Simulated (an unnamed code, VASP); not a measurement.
# MgO (Periclase) in two plane-wave programs, part 2 of 2

One calculation is typed for both programs; each brings its own data sets and cutoff. How far apart do they land?

VASP 6.6.1 and the unnamed code.

So far: Set-up; VASP: band structure, HSE06; the unnamed code: band structure, HSE06.

The database entry behind the starting cell differs from later determinations by our own check (about 0.1 % long), so it need not match the best structure at ambient conditions.

## Step 4: Side by side

Known differences besides the PAW data sets themselves: exact exchange at q = 0 is treated differently, which shows on coarse meshes; VASP keeps PBE cores, the unnamed code makes them for the functional; the data sets hold 16 valence electrons in the unnamed code (default PAW (the set named soft_2) files) and 8 in VASP; the cutoff is 420 eV in the unnamed code and 520 eV in VASP; VASP takes a coarser grid for exact exchange (PRECFOCK = Fast). Total energies have different zeros and are not compared.

The two programs side by side:

```
                     quantity  unnamed  VASP  difference
gap over the path points (eV)   6.469  6.424      +0.045
```

Levels at points of the path, from each program's valence-band top (eV; 3 filled, then empty):

```
k (reciprocal lattice)                        unnamed                           VASP
     0.000 0.000 0.000      0.00 0.00 0.00 6.47 17.79      0.00 0.00 0.00 6.42 17.75
     0.500 0.000 0.500  -4.34 -1.45 -1.45 10.89 11.92  -4.37 -1.47 -1.47 10.87 11.83
     0.500 0.200 0.700  -3.54 -2.68 -1.84 12.95 13.90  -3.57 -2.70 -1.85 12.93 13.82
     0.400 0.350 0.750  -3.68 -2.87 -1.29 12.07 13.87  -3.71 -2.88 -1.30 12.04 13.80
     0.150 0.150 0.300   -2.44 -0.81 -0.28 9.15 14.38   -2.45 -0.81 -0.28 9.11 14.36
     0.200 0.200 0.200   -2.05 -0.26 -0.26 8.36 15.00   -2.06 -0.26 -0.26 8.32 14.98
     0.550 0.400 0.550  -4.57 -1.49 -0.85 10.71 14.62  -4.59 -1.50 -0.85 10.68 14.59
     0.600 0.250 0.650  -3.68 -2.87 -1.29 12.07 13.87  -3.71 -2.88 -1.30 12.04 13.80
     0.500 0.250 0.750  -3.13 -3.13 -1.88 13.67 13.67  -3.16 -3.16 -1.89 13.66 13.66
     0.500 0.500 0.500   -4.90 -0.71 -0.71 9.70 14.88   -4.92 -0.71 -0.71 9.67 14.84
```

Among the levels compared (up to four filled and three empty ones at each point), filled levels agree within 34 meV and empty ones within 88 meV.

## Step 5: VASP: band structure, HSEsol

The same path points are solved in both programs, so levels can be compared one by one.

Input file INCAR:

```
SYSTEM = MgO
PREC = Accurate
ENCUT = 520
EDIFF = 1E-06
NELM = 100
ISMEAR = 0
SIGMA = 0.02
LREAL = .FALSE.
ALGO = Normal
LHFCALC = .TRUE.
AEXX = 0.25
GGA = PS
HFSCREEN = 0.2
LASPH = .TRUE.
NBANDS = 10
PRECFOCK = Fast
LORBIT = 11
LWAVE = .FALSE.
LCHARG = .FALSE.
KPAR = 4
```

Input file POSCAR:

```
MgO
1.0
    0.0000000000      2.1085000000      2.1085000000
    2.1085000000      0.0000000000      2.1085000000
    2.1085000000      2.1085000000      0.0000000000
Mg O
1 1
Direct
    0.0000000000      0.0000000000      0.0000000000
    0.5000000000      0.5000000000      0.5000000000
```

Input file KPOINTS:

```
Automatic mesh
0
Gamma
6 6 6
0 0 0
```

Input file KPOINTS_OPT:

```
Line mode
6
Line-mode
Reciprocal
  0.00000000   0.00000000   0.00000000 GAMMA
  0.50000000   0.00000000   0.50000000 X

  0.50000000   0.00000000   0.50000000 X
  0.50000000   0.25000000   0.75000000 W

  0.50000000   0.25000000   0.75000000 W
  0.37500000   0.37500000   0.75000000 K

  0.37500000   0.37500000   0.75000000 K
  0.00000000   0.00000000   0.00000000 GAMMA

  0.00000000   0.00000000   0.00000000 GAMMA
  0.50000000   0.50000000   0.50000000 L

  0.50000000   0.50000000   0.50000000 L
  0.62500000   0.25000000   0.62500000 U

  0.62500000   0.25000000   0.62500000 U
  0.50000000   0.25000000   0.75000000 W

  0.50000000   0.25000000   0.75000000 W
  0.50000000   0.50000000   0.50000000 L

  0.50000000   0.50000000   0.50000000 L
  0.37500000   0.37500000   0.75000000 K

  0.62500000   0.25000000   0.62500000 U
  0.50000000   0.00000000   0.50000000 X
```

The projector-augmented-wave data sets are Mg and O (PBE family, release 64).

Run with:

```
$ mpirun -np 4 vasp_std
```

Numbers of over 12 decimals in the logs are rounded to 6 here.

Output:

```text
[banner, memory and clock lines left out]
running    4 mpi-ranks, on    1 nodes
[...]
|                                                                             |
|               ----> ADVICE to this user running VASP <----                  |
|                                                                             |
|     You enforced a specific xc type in the INCAR file but a different       |
|     [... a line on the potential file left out ...]
|     I HOPE YOU KNOW WHAT YOU ARE DOING!                                     |
|                                                                             |

 LDA part: xc-table for (Slater+PW92), standard interpolation
 found WAVECAR, reading the header
 POSCAR, INCAR and KPOINTS ok, starting setup
[...]
reading WAVECAR
 the WAVECAR file was read successfully
 initial charge from wavefunction
 entering main loop
       N       E                     dE             d eps       ncg     rms          rms(c)
[...]
DAV:   6    -0.146946982411E+02    0.12247E-04   -0.58270E-06   334   0.217E-02    0.212E-02
DAV:   7    -0.146946936340E+02    0.46070E-05   -0.15788E-06   186   0.150E-02    0.120E-02
DAV:   8    -0.146946920438E+02    0.15903E-05   -0.60403E-07   160   0.954E-03    0.677E-03
DAV:   9    -0.146946915265E+02    0.51720E-06   -0.18822E-07   160   0.503E-03
   1 F= -.14694692E+02 E0= -.14694692E+02  d E =-.253792E-48
 Start KPOINTS_OPT (optional k-point list driver)
k-point batch [1-16\60]
       N       E                     dE             ncg
DAV:   1    -0.593792630234E+02   -0.52299E+04      384
DAV:   2    -0.518042672650E+03   -0.45866E+03      370
DAV:   3    -0.532129848991E+03   -0.14087E+02      366
DAV:   4    -0.532237406576E+03   -0.10756E+00      358
DAV:   5    -0.532237666819E+03   -0.26024E-03      364
DAV:   6    -0.532237667692E+03   -0.87309E-06      362
[...]
k-point batch [49-60\60]
       N       E                     dE             ncg
DAV:   1     0.143562735212E+04   -0.45609E+04      264
DAV:   2     0.106251334038E+04   -0.37311E+03      294
DAV:   3     0.105028272465E+04   -0.12231E+02      276
DAV:   4     0.105018261241E+04   -0.10011E+00      280
DAV:   5     0.105018238160E+04   -0.23081E-03      284
DAV:   6     0.105018238078E+04   -0.81261E-06      282
```

Parts of OUTCAR (step 5):

```text
 POSITION                                       TOTAL-FORCE (eV/Angst)
 -----------------------------------------------------------------------------------
      0.00000      0.00000      0.00000         0.000000     -0.000000      0.000000
      2.10850      2.10850      2.10850        -0.000000      0.000000     -0.000000
 -----------------------------------------------------------------------------------
    total drift:                                0.000570      0.000796      0.000805

  FREE ENERGIE OF THE ION-ELECTRON SYSTEM (eV)
  ---------------------------------------------------
  free  energy   TOTEN  =       -14.6946915265 eV

  energy  without entropy=      -14.6946915265  energy(sigma->0) =      -14.69469153

[... 2 parts as in an earlier step ...]

[... 1 further part left out ...]
[key lines of the parts left out:]
E-fermi :   2.0175
```

## Step 6: unnamed code: band structure, HSEsol

The same cell, functional, mesh and smearing now go to the unnamed code, which takes its cutoff from its data sets.

Input file input.yaml:

```yaml
crystal:
  lattice:
    - [0.0, 2.1085, 2.1085]
    - [2.1085, 0.0, 2.1085]
    - [2.1085, 2.1085, 0.0]
  atoms:
    - { symbol: Mg, position: [0.0, 0.0, 0.0] }
    - { symbol: O, position: [0.5, 0.5, 0.5] }
hamiltonian:
  xc:
    exchange: hjs_pbesol
    correlation: pbesol
    exx: { coeff: 0.25, omega: 0.2 }
  pseudopotentials: { kind: paw }
kpoints:
  mp_grid: { grid: [6, 6, 6] }
  band_path:
    path:
      - [0.0, 0.0, 0.0]
      - [0.5, 0.0, 0.5]
      - [0.5, 0.2, 0.7]
      - [0.4, 0.35, 0.75]
      - [0.15, 0.15, 0.3]
      - [0.2, 0.2, 0.2]
      - [0.55, 0.4, 0.55]
      - [0.6, 0.25, 0.65]
      - [0.5, 0.25, 0.75]
      - [0.5, 0.5, 0.5]
      - [0.375, 0.375, 0.75]
      - [0.5, 0.0, 0.5]
    npoints: 1
scf:
  occupations: { method: gaussian, width: 0.02 }
  n_extra_bands: 7
output:
  forces: true
  stress: true
  eigenvalues: true
  write_density: true
  write_potential: true
  elf: true
  volumetric_format: npy
```

Run with:

```
$ dft run input.yaml --threads 4 --pin off --max-ram 9216MiB --backend cpu --events-out ev --progress --plain --runs-dir out
```

Output:

```text
[...]
Crystal: 2 atoms, lattice volume = 18.748 Å³
Basis set: ecut = 420 eV, 339 PW (Γ), exchange–correlation on 40×40×40 points (8 copies of the dense FFT grid, shifted against one another)
Bands: 15, of which v1, the nominal top of the filled ones, is band 8 counted from 1 (7 counted from 0)
Symmetry: 48 space group operations
[...]
k-points: 16 of 216
[...]
--- Band table (eV; the first three rows and the last of 16) ---
  k-point 0: bands = [... 4 lower, -12.0037, 6.7376, 6.7376, 6.7376, 13.1257, 24.4180, 24.4180, 24.4180, ... 3 higher]
  k-point 1: bands = [... 4 lower, -11.6945, 5.1653, 6.5474, 6.5474, 14.5910, 22.0332, 25.0225, 25.0225, ... 3 higher]
  k-point 2: bands = [... 4 lower, -11.0027, 2.8222, 6.1922, 6.1922, 16.1375, 21.0571, 25.2659, 25.2659, ... 3 higher]
  k-point 15: bands = [... 4 lower, -10.3213, 2.9210, 4.3300, 4.9406, 19.0558, 20.0879, 21.2616, 25.3634, ... 3 higher]
[key lines of the parts left out:]
Free energy (F): -2481.645778 eV
Fermi energy:    9.931644 eV
P = ⅓ Tr σ = -4.9388 GPa (-49.388 kbar)
```

Wall time 9.8 s (4 threads of AMD EPYC 9R14 (Zen 4), shared host); peak memory 0.62 GiB.

## Step 7: Side by side

The two programs side by side:

```
                     quantity  unnamed  VASP  difference
gap over the path points (eV)   6.388  6.358      +0.030
```

Levels at points of the path, from each program's valence-band top (eV; 3 filled, then empty):

```
k (reciprocal lattice)                        unnamed                           VASP
     0.000 0.000 0.000      0.00 0.00 0.00 6.39 17.68      0.00 0.00 0.00 6.36 17.63
     0.500 0.000 0.500  -4.38 -1.47 -1.47 10.75 11.82  -4.42 -1.48 -1.48 10.73 11.75
     0.500 0.200 0.700  -3.58 -2.71 -1.86 12.83 13.81  -3.61 -2.73 -1.87 12.81 13.75
     0.400 0.350 0.750  -3.72 -2.90 -1.31 11.95 13.78  -3.75 -2.91 -1.31 11.92 13.72
     0.150 0.150 0.300   -2.47 -0.82 -0.28 9.07 14.25   -2.48 -0.82 -0.28 9.05 14.23
     0.200 0.200 0.200   -2.07 -0.26 -0.26 8.28 14.88   -2.08 -0.26 -0.26 8.25 14.86
     0.550 0.400 0.550  -4.62 -1.50 -0.85 10.60 14.53  -4.63 -1.51 -0.86 10.58 14.51
     0.600 0.250 0.650  -3.72 -2.90 -1.31 11.95 13.78  -3.75 -2.91 -1.31 11.92 13.72
     0.500 0.250 0.750  -3.17 -3.17 -1.90 13.56 13.56  -3.19 -3.19 -1.91 13.55 13.55
     0.500 0.500 0.500   -4.95 -0.71 -0.71 9.58 14.78   -4.96 -0.72 -0.72 9.56 14.76
```

Among the levels compared (up to four filled and three empty ones at each point), filled levels agree within 32 meV and empty ones within 66 meV.

## Step 8: Results

* difference in gap over the path points (band structure, HSE06): 0.045 eV
* difference in gap over the path points (band structure, HSEsol): 0.030 eV

The difference in gap over the path points is 0.045 eV (band structure, HSE06), within the 0.08 eV picked in this series as the mark of a large difference. How closely two codes agree says nothing of how well the functional describes the real material.

[Lines on the potential files, build, host, timing and source positions are cut from VASP's logs without a mark.]

[Logs are printed without paths, hosts, clocks, repeated set-up lines and the standing remarks that a program may print on its own settings, such as how far it seeks lower states.]

[Hosts, paths, dates, database ids (printed as entryN), source tags and the programs' standing remarks are cut or masked in the printed files.]
